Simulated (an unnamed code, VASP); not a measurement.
# Cross-check of La16Pb8S31 (V_S hop (3.3 A)) between VASP and the unnamed code, part 2 of 2

Aim: how closely do two programs agree when they are given the same cell, functional and k mesh? The unnamed-code run is a path of several images between two structures; VASP solves one of them, and the two are compared there.

VASP 6.6.1 and the unnamed code.

So far. Step 3 (VASP: single point, PBEsol, pair 1): The run ends at a pressure of -2.72 GPa, with forces up to 0.018 eV/Å.

## Step 6: VASP: single point, PBEsol, pair 2

Level of this step: PBEsol; plane waves and PAW (La, Pb_d, S) (VASP).

The same cell, functional and mesh now go to VASP, with its own data sets.

INCAR reads:

```
SYSTEM = La16Pb8S31
PREC = Accurate
ENCUT = 400
EDIFF = 1E-06
NELM = 200
ISMEAR = 0
SIGMA = 0.01
LREAL = Auto
ALGO = Normal
GGA = PS
NELECT = 472
NBANDS = 274
LASPH = .TRUE.
LORBIT = 11
LWAVE = .FALSE.
LCHARG = .FALSE.
ISIF = 2
ISYM = 0
GGA_COMPAT = .FALSE.
EFERMI = MIDGAP
LMAXMIX = 6
```

POSCAR reads:

```
La16Pb8S31
1.0
    0.0000000000      8.6870035639      8.6461406084
    8.6870035639      0.0000000000      8.6461406084
    8.6870035639      8.6870035639      0.0000000000
La Pb S
16 8 31
Direct
    0.1196666980      0.0048975497      0.1290957187
    0.3647723307      0.2361894435      0.3838172090
    0.6198871635      0.5039668703      0.6284143849
    0.8683236118      0.7532091200      0.8807259757
    0.0061141406      0.1218042048      0.7451230325
    0.2550661558      0.3694899606      0.9939260796
    0.5088525475      0.6366296333      0.2423846256
    0.7543673376      0.8701725163      0.4961213862
    0.2362069956      0.6414100065      0.6248494026
    0.4949475509      0.8809264417      0.8695045197
    0.7437989064      0.1315049248      0.1171423773
    0.9942539386      0.3804634687      0.3691621016
    0.1335778018      0.7420730051      0.0045595883
    0.3794277103      0.9954053555      0.2531264219
    0.6399118859      0.2370111649      0.5078947112
    0.8818457255      0.4933343159      0.7556579195
    0.1211310040      0.6260231648      0.3679904714
    0.3787329276      0.8719985247      0.6278281882
    0.6298955497      0.1240824730      0.8746508573
    0.8818633918      0.3784677194      0.1233163501
    0.0003095921      0.9989282182      0.5003233325
    0.2478355775      0.2390868762      0.7605673701
    0.4954453903      0.5047696642      0.0046119618
    0.7536752752      0.7479195506      0.2509288943
    0.2207187502      0.9727617248      0.8565226635
    0.4717043482      0.2231721605      0.1059401713
    0.7227395773      0.4735167027      0.3570343552
    0.9719239977      0.7218953216      0.6041085087
    0.2318983299      0.8204787262      0.3473577925
    0.4805308814      0.0761336719      0.5970558758
    0.7296053558      0.3268197492      0.8459666926
    0.9812709943      0.5753772965      0.0950495034
    0.0734825023      0.4816784900      0.8489299200
    0.3260180281      0.7321419550      0.0985242174
    0.5761782015      0.9783882356      0.3471551368
    0.8266452402      0.2290859136      0.6003139994
    0.0967238185      0.8449680148      0.7348632699
    0.3483498908      0.0978607568      0.9799562294
    0.5175444770      0.3835512086      0.3020707042
    0.8514490347      0.5943983747      0.4820372376
    0.1040285037      0.1992281884      0.2230117673
    0.6063245664      0.6977254729      0.7263559044
    0.8523574836      0.9552698392      0.9740490424
    0.1069735713      0.3472175156      0.5731228459
    0.3500378820      0.5936201465      0.8281589410
    0.5985072451      0.8568241646      0.0671998606
    0.8347239131      0.1074305543      0.3135431420
    0.1916569064      0.0982990536      0.4734746269
    0.4350843540      0.3763759632      0.6917714057
    0.6993826639      0.5995783996      0.9780657097
    0.9548585057      0.8491834023      0.2225325158
    0.2231593754      0.4662811820      0.2003468397
    0.4708639009      0.7231948668      0.4510880634
    0.7253468522      0.9676628573      0.7006914715
    0.9721231546      0.2190441496      0.9504039720
```

KPOINTS reads:

```
Points of the shifted mesh
1
Reciprocal
 0.2500000000  0.2500000000  0.2500000000 1
```

The projector-augmented-wave data sets are La, Pb_d and S (PBE family, release 64).

The run is started by

```bash
> export OMP_NUM_THREADS=4
> mpirun -np 1 vasp_std
```

Output:

```text
[banner, memory and clock lines left out]
running    1 mpi-ranks, on    1 nodes
[...]
Offloading initialized ...    1 GPUs detected
[...]
[... a notice as in an earlier step ...]

 LDA part: xc-table for (Slater+PW92), standard interpolation
 POSCAR, INCAR and KPOINTS ok, starting setup
[...]
entering main loop
       N       E                     dE             d eps       ncg     rms          rms(c)
DAV:   1     0.612800213715E+04    0.61280E+04   -0.14461E+05   548   0.189E+03
DAV:   2     0.212167751679E+04   -0.40063E+04   -0.38375E+04   564   0.493E+02
DAV:   3     0.317396147899E+03   -0.18043E+04   -0.17673E+04   764   0.316E+02
DAV:   4    -0.254664244706E+03   -0.57206E+03   -0.55232E+03   910   0.169E+02
DAV:   5    -0.362307435777E+03   -0.10764E+03   -0.10688E+03  1024   0.776E+01BRMIX: very serious problems
 the old and the new charge density differ
 old charge density:   474.00000 new  472.00000
    0.282E+01
DAV:   6    -0.362583369445E+03   -0.27593E+00   -0.11517E+02   992   0.294E+01    0.155E+01
DAV:   7    -0.363368681318E+03   -0.78531E+00   -0.38683E+01   936   0.193E+01    0.694E+00
DAV:   8    -0.363825064455E+03   -0.45638E+00   -0.83559E+00  1032   0.922E+00    0.521E+00
DAV:   9    -0.363992671631E+03   -0.16761E+00   -0.18692E+00  1096   0.395E+00    0.178E+00
[...]
DAV:  22    -0.364034292230E+03   -0.89389E-06   -0.16873E-05   448   0.110E-02    0.129E-02
DAV:  23    -0.364034301585E+03   -0.93550E-05   -0.38004E-05   712   0.117E-02    0.308E-03
DAV:  24    -0.364034301572E+03    0.12549E-07   -0.54215E-06   424   0.971E-03
   1 F= -.36403430E+03 E0= -.36403430E+03  d E =0.000000E+00
```

Hardware: 1 × NVIDIA H100 80GB HBM3 (shared with other runs) with 1 MPI rank × 4 threads of AMD EPYC 7R13 (Zen 3), shared host.

Parts of OUTCAR (step 6):

```text
  Total      -20.6259975    -24.5720169    -17.9985232     -0.7534066      0.9433505      2.5205276
  in kB      -25.3240554    -30.1688739    -22.0981117     -0.9250128      1.1582209      3.0946372
  external PRESSURE =     -25.8636803 kB  Pullay stress =       0.0000000 kB

 POSITION                                       TOTAL-FORCE (eV/Angst)
 -----------------------------------------------------------------------------------
      1.16400      2.16100      1.07700         0.014329     -0.001559     -0.002833
      5.38600      6.50300      5.19600         0.008455      0.001104     -0.018608
      9.83700     10.84400      9.71700        -0.002117      0.008343     -0.009125
     14.19400     15.19400     14.02000         0.008864     -0.013228     -0.001911
      7.53100      6.52600      1.10600         0.017165     -0.004920      0.001292
     11.84400     10.85000      5.40000        -0.017416     -0.003003     -0.000318
      7.63600      6.52600      9.90400         0.015454      0.007304     -0.018296
     11.86900     10.86300     14.04600         0.011308      0.014373     -0.007229
     11.00000      7.48000      7.58800         0.025403     -0.017763      0.007545
     15.20600     11.85300     11.89600        -0.005755     -0.000286      0.012920
      2.16000      7.47900      7.56800         0.038066     -0.015674      0.008070
      6.51200     11.84400     11.88600         0.009490      0.005320     -0.016418
      6.48600      1.20000      7.57100        -0.005977     -0.013387      0.001332
     10.84600      5.49500     11.88700         0.018572     -0.001402      0.003948
[...]
-----------------------------------------------------------------------------------
    total drift:                                0.003850     -0.001821      0.000017

  FREE ENERGIE OF THE ION-ELECTRON SYSTEM (eV)
  ---------------------------------------------------
  free  energy   TOTEN  =      -364.0343015722 eV

  energy  without entropy=     -364.0343015722  energy(sigma->0) =     -364.03430157

[... 2 parts as in an earlier step ...]

[... 1 further part left out ...]
[key lines of the parts left out:]
E-fermi :   7.3893
```

The run ends at a pressure of -2.59 GPa, with forces up to 0.31 eV/Å.

## Step 7: Comparison

Forces on 10 of the 55 atoms, those with the largest forces and the largest differences (eV/Å; atoms numbered as in POSCAR):

| atom | unnamed code x, y, z | VASP x, y, z |
| --- | --- | --- |
| La4 | 0.013, -0.008, -0.004 | 0.009, -0.013, -0.002 |
| La5 | 0.014, -0.005, -0.006 | 0.017, -0.005, 0.001 |
| La9 | 0.021, -0.016, 0.008 | 0.025, -0.018, 0.008 |
| La11 | 0.038, -0.013, 0.008 | 0.038, -0.016, 0.008 |
| La15 | -0.025, -0.013, 0.009 | -0.027, -0.014, 0.008 |
| Pb17 | 0.010, -0.034, -0.010 | 0.009, -0.034, -0.010 |
| Pb23 | 0.036, 0.020, -0.018 | 0.036, 0.021, -0.020 |
| S37 | 0.021, 0.004, -0.005 | 0.018, 0.006, -0.010 |
| S39 | -0.280, 0.037, 0.118 | -0.280, 0.035, 0.118 |
| S47 | -0.020, 0.055, 0.010 | -0.022, 0.055, 0.009 |

The forces differ by 2.1 meV/Å r.m.s., which is 7.9 % of the r.m.s. force of 0.026 eV/Å (both taken over all components). The cell carries a charge of +2 e against a uniform background, so its pressure also hangs on how the neutralising background is counted, and in a defect's cell a gap may be the spacing between its levels.

## Step 8: unnamed code: path of images, PBEsol

With cell and atoms fixed, the geometry can't cause a difference; cores, projectors, grids and the points listed under the comparison can.

The unnamed-code run is a path of several images between two structures; VASP solves one of them, and the two are compared there.

This is the run of step 2 again, met here at its other cell.

## Step 9: VASP: single point, PBEsol, pair 3

The same cell, functional and mesh now go to VASP, with its own data sets.

INCAR is that of step 6.

POSCAR reads:

```
La16Pb8S31
1.0
    0.0000000000      8.6870035639      8.6461406084
    8.6870035639      0.0000000000      8.6461406084
    8.6870035639      8.6870035639      0.0000000000
La Pb S
16 8 31
Direct
    0.1186301235      0.0057028071      0.1296718352
    0.3652281643      0.2337674147      0.3840520624
    0.6202916964      0.5042562887      0.6290458825
    0.8686686832      0.7527483900      0.8803809043
    0.0064605721      0.1219204073      0.7440859140
    0.2551248011      0.3698939494      0.9942127777
    0.5096114006      0.6403814633      0.2412804290
    0.7541390127      0.8712104508      0.4964648255
    0.2377583210      0.6387020957      0.6229527338
    0.4943146933      0.8816749580      0.8696769194
    0.7477089908      0.1259756209      0.1138078654
    0.9936202649      0.3808658253      0.3699108898
    0.1318497243      0.7432227899      0.0058272079
    0.3793139559      0.9960974026      0.2527797183
    0.6355891080      0.2387894549      0.5114116877
    0.8817300670      0.4932186574      0.7560038070
    0.1273523551      0.6219993261      0.3679853029
    0.3780973497      0.8715931758      0.6290393385
    0.6281093709      0.1250590420      0.8741347463
    0.8840541034      0.3777805687      0.1229674703
    0.9997838555      0.9988629396      0.5017699850
    0.2477210071      0.2394327637      0.7594156811
    0.4933746896      0.5074186576      0.0018478538
    0.7540181704      0.7465357284      0.2524278309
    0.2203739508      0.9733378413      0.8565221194
    0.4723407422      0.2239236690      0.1062246933
    0.7227957744      0.4728822128      0.3567479291
    0.9719237257      0.7217799351      0.6043390097
    0.2313833070      0.8222659931      0.3472972430
    0.4808702404      0.0732498251      0.5980978907
    0.7292594683      0.3269343196      0.8465428091
    0.9813288236      0.5754351257      0.0949916742
    0.0741748214      0.4816801222      0.8484678299
    0.3252133148      0.7334093025      0.0981777858
    0.5765813742      0.9781007214      0.3466368495
    0.8263574540      0.2293736998      0.6004866712
    0.0979317046      0.8434131531      0.7328495823
    0.3473122282      0.0982044681      0.9803032050
    0.4702252364      0.4033437167      0.3476632274
    0.8509312915      0.5950317764      0.4820945228
    0.1037974586      0.1991122578      0.2235881559
    0.6065537073      0.6970336978      0.7273930230
    0.8554088337      0.9525654647      0.9720337227
    0.1054157173      0.3471561500      0.5735295550
    0.3494653018      0.5954649706      0.8294222081
    0.5992088130      0.8607489383      0.0651169188
    0.8258562889      0.1146789589      0.3110144315
    0.1905616866      0.0987003222      0.4737640453
    0.4358271577      0.3733199887      0.7012737917
    0.6985130487      0.5977878684      0.9811225003
    0.9546293648      0.8498751773      0.2240279161
    0.2230437169      0.4661655234      0.2006927272
    0.4709217302      0.7232526961      0.4517209211
    0.7254044095      0.9676053001      0.7007490287
    0.9726430739      0.2193338400      0.9495387091
```

KPOINTS is that of step 6.

Output:

```text
[... set-up lines as in an earlier step ...]
 entering main loop
       N       E                     dE             d eps       ncg     rms          rms(c)
DAV:   1     0.612815096083E+04    0.61282E+04   -0.14459E+05   548   0.189E+03
DAV:   2     0.208508686281E+04   -0.40431E+04   -0.38819E+04   580   0.492E+02
DAV:   3     0.297802567527E+03   -0.17873E+04   -0.17507E+04   796   0.318E+02
DAV:   4    -0.260428189047E+03   -0.55823E+03   -0.53496E+03   908   0.165E+02
DAV:   5    -0.362798710225E+03   -0.10237E+03   -0.10166E+03  1024   0.759E+01BRMIX: very serious problems
 the old and the new charge density differ
 old charge density:   474.00000 new  472.00000
    0.282E+01
DAV:   6    -0.362549753895E+03    0.24896E+00   -0.11487E+02  1008   0.296E+01    0.156E+01
DAV:   7    -0.363220009351E+03   -0.67026E+00   -0.34650E+01   936   0.185E+01    0.690E+00
DAV:   8    -0.363673806017E+03   -0.45380E+00   -0.76430E+00  1016   0.906E+00    0.478E+00
DAV:   9    -0.363838263301E+03   -0.16446E+00   -0.17930E+00  1096   0.372E+00    0.143E+00
[...]
DAV:  23    -0.363902197678E+03   -0.21820E-05   -0.12972E-05   448   0.856E-03    0.548E-03
DAV:  24    -0.363902200703E+03   -0.30249E-05   -0.11832E-05   528   0.982E-03    0.197E-03
DAV:  25    -0.363902201347E+03   -0.64332E-06   -0.42649E-06   424   0.860E-03
   1 F= -.36390220E+03 E0= -.36390220E+03  d E =0.000000E+00
```

Parts of OUTCAR (step 9):

```text
  Total      -19.8012972    -24.3869405    -16.4045811     -0.0691382      0.6066848      3.3042372
  in kB      -24.3115101    -29.9416420    -20.1411117     -0.0848860      0.7448716      4.0568552
  external PRESSURE =     -24.7980879 kB  Pullay stress =       0.0000000 kB

 POSITION                                       TOTAL-FORCE (eV/Angst)
 -----------------------------------------------------------------------------------
      1.17600      2.15700      1.07500         0.004290      0.005185      0.001122
      5.36700      6.50900      5.17900        -0.013020     -0.000584     -0.017842
      9.84500     10.85300      9.72300        -0.001252     -0.000085     -0.004880
     14.18700     15.19400     14.01900        -0.000162     -0.002801      0.000661
      7.52300      6.52000      1.11000         0.002999     -0.000416     -0.001104
     11.85000     10.85300      5.40400        -0.002253     -0.001428      0.005217
      7.65900      6.52300      9.94300         0.016647      0.000611      0.024958
     11.88100     10.86400     14.05300        -0.003837     -0.000984      0.001395
     10.96000      7.47700      7.57800         0.006232     -0.008847      0.008206
     15.21400     11.84900     11.89700         0.003596      0.007041      0.005317
      2.08300      7.48400      7.55400        -0.002272     -0.008240     -0.010004
      6.52200     11.84500     11.88400         0.000332      0.002327      0.000177
      6.50700      1.19600      7.56600         0.000012     -0.012496     -0.000826
     10.84900      5.49100     11.89200        -0.009684      0.001892     -0.002080
[...]
-----------------------------------------------------------------------------------
    total drift:                                0.004118     -0.002544     -0.000341

  FREE ENERGIE OF THE ION-ELECTRON SYSTEM (eV)
  ---------------------------------------------------
  free  energy   TOTEN  =      -363.9022013466 eV

  energy  without entropy=     -363.9022013466  energy(sigma->0) =     -363.90220135

[... 2 parts as in an earlier step ...]

[... 1 further part left out ...]
[key lines of the parts left out:]
E-fermi :   7.3919
```

The run ends at a pressure of -2.48 GPa, with forces up to 0.030 eV/Å.

## Step 10: Side by side

The largest component of a force difference here is 7 meV/Å. The cell carries a charge of +2 e against a uniform background, so its pressure also hangs on how the neutralising background is counted, and in a defect's cell a gap may be the spacing between its levels.

## Step 11: Summary of results

| Item | Value |
| --- | --- |
| r.m.s. force difference (single point, PBEsol, pair 1) | 1.9 meV/Å |
| r.m.s. force difference (single point, PBEsol, pair 2) | 2.1 meV/Å |
| r.m.s. force difference (single point, PBEsol, pair 3) | 1.9 meV/Å |

What this shows: The r.m.s. force difference is 2.1 meV/Å (single point, PBEsol, pair 2), within the 12 meV/Å picked in this series as the mark of a large difference. 2 further pairs of this series are not shown here. Such differences can come from data sets, numerical settings and the points named under the comparisons, not from the functional's error against experiment.

[Lines on the potential files, build, host, timing and source positions are cut from VASP's logs without a mark.]

[Logs are printed without paths, hosts, clocks, repeated set-up lines and the standing remarks that a program may print on its own settings, such as how far it seeks lower states.]

[Hosts, paths, dates, database ids (printed as entryN), source tags and the programs' standing remarks are cut or masked in the printed files.]

[VASP runs that did not converge can be left out without a line of their own.]
